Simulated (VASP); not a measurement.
# NiTe2 (P-3m1) in VASP: single point with r2SCAN

Aim: the single point of NiTe2 with r2SCAN.

All numbers are computed with VASP 6.6.1; they aren't measurements. Logs are shortened: lines on timing, memory, paths and dates and some standing lists are left out, and cuts for length are marked.

## Step 1: The cell of the first run

The structure is trigonal, space group P-3m1 (No. 164). Conventional cell: a = 3.867 Å, b = 3.867 Å, c = 5.362 Å, α = 90.00°, β = 90.00°, γ = 120.00°. Ni (site symmetry -3m) has 6 Te at 2.58 Å within 3.4 Å. Within 3.6 Å of Te (site symmetry 3m) lie 3 Ni at 2.58 Å and 6 Te at 3.42 to 3.56 Å.

## Step 2: Single point, r2SCAN

Input file POSCAR:

```
NiTe2
1.0
    3.8674147845      0.0000000000      0.0000000000
   -1.9337073922      3.3492794503      0.0000000000
    0.0000000000      0.0000000000      5.3618483100
Ni Te
1 2
Direct
    0.0000000000      0.0000000000      0.0000000000
    0.3333333333      0.6666666667      0.2419167500
    0.6666666667      0.3333333333      0.7580832500
```

Input file INCAR.step1:

```
SYSTEM = NiTe2
PREC = Accurate ; ENCUT = 520
ISMEAR = -5 ; SIGMA = 0.03
LREAL = .False. ; LASPH = .True.
NELM = 100 ; LMAXMIX = 4
GGA = PE ; ALGO = Normal
EDIFF = 1E-4 ; LWAVE = .True.
LCHARG = .False.
```

Input file INCAR.step2:

```
SYSTEM = NiTe2
PREC = Accurate ; ENCUT = 520
EDIFF = 1E-6 ; ISMEAR = -1
SIGMA = 0.03 ; LREAL = .False.
LASPH = .True. ; NELM = 100
ALGO = Normal ; ISIF = 2
LWAVE = .False. ; LCHARG = .False.
LMAXMIX = 4 ; METAGGA = R2SCAN
LMIXTAU = .True. ; LORBIT = 11
ISTART = 1
```

Input file KPOINTS:

```
regular mesh
0
Gamma
  12 12 8
  0 0 0
```

Potentials or basis: VASP PAW PBE potentials, release 64 (Ni, Te).

Launch:

```console
cat potpaw_PBE.64/Ni/POTCAR potpaw_PBE.64/Te/POTCAR > POTCAR
cp INCAR.step1 INCAR
mpirun -np 1 vasp_std > vasp.out
cp INCAR.step2 INCAR
mpirun -np 1 vasp_std > vasp.out
```

OUTCAR:

```text
SYSTEM = NiTe2
   PREC = Accurate
   ENCUT = 520
   EDIFF = 1E-6
   ISMEAR = -1
   LREAL = .False.
   LASPH = .True.
   NELM = 100
   ISIF = 2
   METAGGA = R2SCAN
   LORBIT = 11
   ISTART = 1

 ion  position               nearest neighbor table
   1  0.000  0.000  0.000-   2 2.58   3 2.58   2 2.58   3 2.58   3 2.58   2 2.58
   2  0.333  0.667  0.242-   1 2.58   1 2.58   1 2.58   3 3.42   3 3.42   3 3.42   3 3.56   3 3.56
                             3 3.56
   3  0.667  0.333  0.758-   1 2.58   1 2.58   1 2.58   2 3.42   2 3.42   2 3.42   2 3.56   2 3.56
                             2 3.56

  LATTYP: Found a hexagonal cell.
 ALAT       =     3.8674147845
 C/A-ratio  =     1.3864166656

  Lattice vectors:

 A1 = (   3.8674147845,   0.0000000000,   0.0000000000)
 A2 = (  -1.9337073922,   3.3492794503,   0.0000000000)
 A3 = (   0.0000000000,   0.0000000000,   5.3618483100)

Analysis of symmetry for initial positions (statically):
=====================================================================
 Subroutine PRICEL returns:
 Original cell was already a primitive cell.

 Routine SETGRP: Setting up the symmetry group for a
 hexagonal supercell.

 Subroutine GETGRP returns: Found 12 space group operations
 (whereof 12 operations were pure point group operations)
 out of a pool of 24 trial point group operations.

The static configuration has the point symmetry D_3d.

Analysis of symmetry for dynamics (positions and initial velocities):
=====================================================================
 Subroutine PRICEL returns:
 Original cell was already a primitive cell.

 Routine SETGRP: Setting up the symmetry group for a
 hexagonal supercell.

 Subroutine GETGRP returns: Found 12 space group operations
 (whereof 12 operations were pure point group operations)
 out of a pool of 24 trial point group operations.

The dynamic configuration has the point symmetry D_3d.

 Subroutine INISYM returns: Found 12 space group operations
 (whereof 12 operations are pure point group operations),
 and found     1 'primitive' translations

----------------------------------------------------------------------------------------

                                     Primitive cell

  volume of cell :      69.4523

  direct lattice vectors                    reciprocal lattice vectors
     3.867414785  0.000000000  0.000000000     0.258570662  0.149285841  0.000000000
[... 106 lines left out ...]
   IMIX   =      4    mixing-type and parameters
     AMIX     =   0.40;   BMIX     =  1.00
     AMIX_MAG =   1.60;   BMIX_MAG =  1.00
  volume/ion in A,a.u.               =      23.15       156.23
  Fermi-wavevector in a.u.,A,eV,Ry     =   1.115973  2.108882 16.944623  1.245395
  Thomas-Fermi vector in A             =   2.252582
   LORBIT       =     11    0 simple, 1 ext, 2 COOP (PROOUT), +10 PAW based schemes
   METAGGA = R2SCAN    functional components
   LHFCALC =     F    Hartree Fock is set to
   AEXX    =    0.0000 exact exchange contribution
   IVDW    =     0    specifies the selected vdW correction
   LEPSILON=     F    determine dielectric tensor
   LRPA    =     F    only Hartree local field effects (RPA)
 non-spin polarized calculation
  energy-cutoff  :      520.00
  volume of cell :       69.45
 maximum number of plane-waves:      1905
 NGX is ok and might be reduce to    30
   NGX = 15   NGY = 15   NGZ = 19

 number of electron      21.9999987 magnetization

 Free energy of the ion-electron system (eV)
  ---------------------------------------------------
  ext. energy  EPLUGINS =         0.00000000
  ---------------------------------------------------
  free energy    TOTEN  =       -63.47677262 eV

  energy without entropy =      -63.47034235  energy(sigma->0) =      -63.47355748

 E-fermi :   7.8293     XC(G=0): -10.8694

 val. band max:        7.8276668562   @ k =   0.4167   0.1667   0.1250
 cond. band min:       7.8311484859   @ k =  -0.0833   0.3333   0.2500
 fundamental gap:      0.0034816297
 Fermi energy:         7.8293305688

 k-point     1 :       0.0000    0.0000    0.0000
  band No.  band energies     occupation
      1      -6.4898      2.00000
      2      -3.0617      2.00000
      3       1.5504      2.00000
      4       3.9399      2.00000
      5       3.9399      2.00000
      6       5.3991      2.00000
      7       5.3991      2.00000
      8       5.8947      2.00000
      9       7.9733      0.01632
     10       7.9733      0.01632
     11       8.7865      0.00000
     12       8.7865      0.00000
     13      10.0089      0.00000
     14      11.9387      0.00000
[... 401 lines left out ...]
      2      -3.2151      2.00000
      3       2.1214      2.00000
      4       3.7739      2.00000
      5       3.9984      2.00000
      6       5.0067      2.00000
      7       5.2858      2.00000
      8       5.6984      2.00000
      9       6.3185      2.00000
     10       7.1743      2.00000
     11       8.3540      0.00000
     12       9.0902      0.00000
     13       9.3034      0.00000
     14      12.4107      0.00000
     15      14.0812      0.00000

 [... further k-points ...]

------------------------ aborting loop because EDIFF is reached ----------------------------------------

  FORCE on cell =-STRESS in cart. coord.  units (eV):
  Direction    XX          YY          ZZ          XY          YZ          ZX
  --------------------------------------------------------------------------------------
  -------------------------------------------------------------------------------------
  Total       -0.0459673     -0.0459673      0.1613844     -0.0000000     -0.0000000      0.0000000
  in kB       -1.0604087     -1.0604087      3.7229350     -0.0000000     -0.0000000      0.0000000
  external PRESSURE =       0.5340392 kB  Pullay stress =       0.0000000 kB

 VOLUME and BASIS-vectors are now :
 -----------------------------------------------------------------------------
  energy-cutoff  :      520.00
  volume of cell :       69.45
      direct lattice vectors                 reciprocal lattice vectors
     3.867414785  0.000000000  0.000000000     0.258570662  0.149285841  0.000000000
    -1.933707392  3.349279450  0.000000000     0.000000000  0.298571682  0.000000000
     0.000000000  0.000000000  5.361848310     0.000000000  0.000000000  0.186502852

 POSITION                                       TOTAL-FORCE (eV/Angst)
 -----------------------------------------------------------------------------------
      0.00000      0.00000      0.00000        -0.000000      0.000000      0.000000
     -0.00000      2.23285      1.29712         0.000000     -0.000000      0.007651
      1.93371      1.11643      4.06473        -0.000000      0.000000     -0.007651
 -----------------------------------------------------------------------------------
    total drift:                                0.000000     -0.000000     -0.000000

  FREE ENERGIE OF THE ION-ELECTRON SYSTEM (eV)
  ---------------------------------------------------
  free  energy   TOTEN  =       -63.4767726161 eV

  energy  without entropy=      -63.4703423516  energy(sigma->0) =      -63.47355748

 total charge

# of ion       s       p       d       tot
------------------------------------------
    1        0.445   0.527   8.389   9.361
    2        1.407   1.905   0.060   3.372
    3        1.407   1.905   0.060   3.372
--------------------------------------------------
tot          3.258   4.337   8.510  16.105
```

OUTCAR.step1:

```text
SYSTEM = NiTe2
   PREC = Accurate
   ENCUT = 520
   ISMEAR = -5
   LREAL = .False.
   LASPH = .True.
[... 662 lines left out ...]
      0.00000      0.00000      0.00000         0.000000      0.000000     -0.000000
     -0.00000      2.23285      1.29712        -0.000000      0.000000      0.141120
      1.93371      1.11643      4.06473        -0.000000     -0.000000     -0.141120
 -----------------------------------------------------------------------------------
    total drift:                                0.000000     -0.000000     -0.000000

  FREE ENERGIE OF THE ION-ELECTRON SYSTEM (eV)
  ---------------------------------------------------
  free  energy   TOTEN  =       -12.4246921002 eV

  energy  without entropy=      -12.4246921002  energy(sigma->0) =      -12.42469210
```

OSZICAR.step1:

```text
N       E                     dE             d eps       ncg     rms          rms(c)
DAV:   1     0.110309577447E+03    0.11031E+03   -0.91339E+03  3930   0.134E+03
DAV:   2    -0.602957862909E+01   -0.11634E+03   -0.11342E+03  4336   0.254E+02
DAV:   3    -0.132544312573E+02   -0.72249E+01   -0.70610E+01  4862   0.687E+01
DAV:   4    -0.134214231354E+02   -0.16699E+00   -0.16701E+00  5386   0.106E+01
DAV:   5    -0.134244028241E+02   -0.29797E-02   -0.29836E-02  5135   0.131E+00    0.144E+01
DAV:   6    -0.179325313926E+02   -0.45081E+01   -0.44286E+01  3993   0.138E+02    0.226E+01
DAV:   7    -0.126312870461E+02    0.53012E+01   -0.98692E+00  4833   0.800E+01    0.613E+00
DAV:   8    -0.125451094254E+02    0.86178E-01   -0.33251E+00  5082   0.346E+01    0.477E+00
DAV:   9    -0.124233081885E+02    0.12180E+00   -0.90115E-01  4513   0.170E+01    0.172E+00
DAV:  10    -0.124259749172E+02   -0.26667E-02   -0.26495E-02  4448   0.123E+00    0.135E+00
DAV:  11    -0.124246984075E+02    0.12765E-02   -0.29497E-03  5210   0.928E-01    0.559E-01
DAV:  12    -0.124246921002E+02    0.63074E-05   -0.47253E-04  4315   0.239E-01
   1 F= -.12424692E+02 E0= -.12424692E+02  d E =0.000000E+00
```

Wall time 7.3 min (1 thread of Intel Xeon Platinum 8259CL at 2.50GHz (Skylake/Cascade Lake), shared host); peak memory 0.3 GiB.

What came out:

```
Free energy                                           : -63.4768 eV
Pressure                                              : 0.1 GPa
Largest force                                         : 0.008 eV/Å
Band gap on the k mesh                                : zero (bands 11 and 12 overlap by 1.43 eV)
Valence electrons inside the program's atomic spheres : Ni 9.36; Te 3.37
```

Forces in eV/Å, atoms in the order of the input:
```
Ni   0.000  0.000  0.000
Te   0.000  0.000  0.008
Te   0.000  0.000 -0.008
```

Stress tensor (GPa, compression positive):
```
-0.11  0.00  0.00
 0.00 -0.11  0.00
 0.00  0.00  0.37
```

Levels at points of the mesh, in eV from the Fermi level:
```csv
k point,band 8,band 9,band 10,band 11,band 12,band 13,band 14,band 15
"(0.00, 0.00, 0.00)",-1.93,0.14,0.14,0.96,0.96,2.18,4.11,5.99
"(0.50, 0.00, 0.00)",-3.11,-2.33,-2.26,-1.93,0.04,1.95,3.43,6.19
"(0.00, 0.00, 0.50)",-1.77,-0.95,-0.32,-0.32,1.58,1.58,4.95,5.65
"(0.50, 0.00, 0.50)",-2.33,-2.26,-2.22,-0.56,0.54,1.11,4.52,5.35
```

Caveat: the PAW data sets were made with another functional, which shifts forces and pressure a little; spin-orbit coupling is left out, which moves the levels of the heavy elements. Spin polarisation is off, so any magnetic state and its effect on volume and gap are missing.
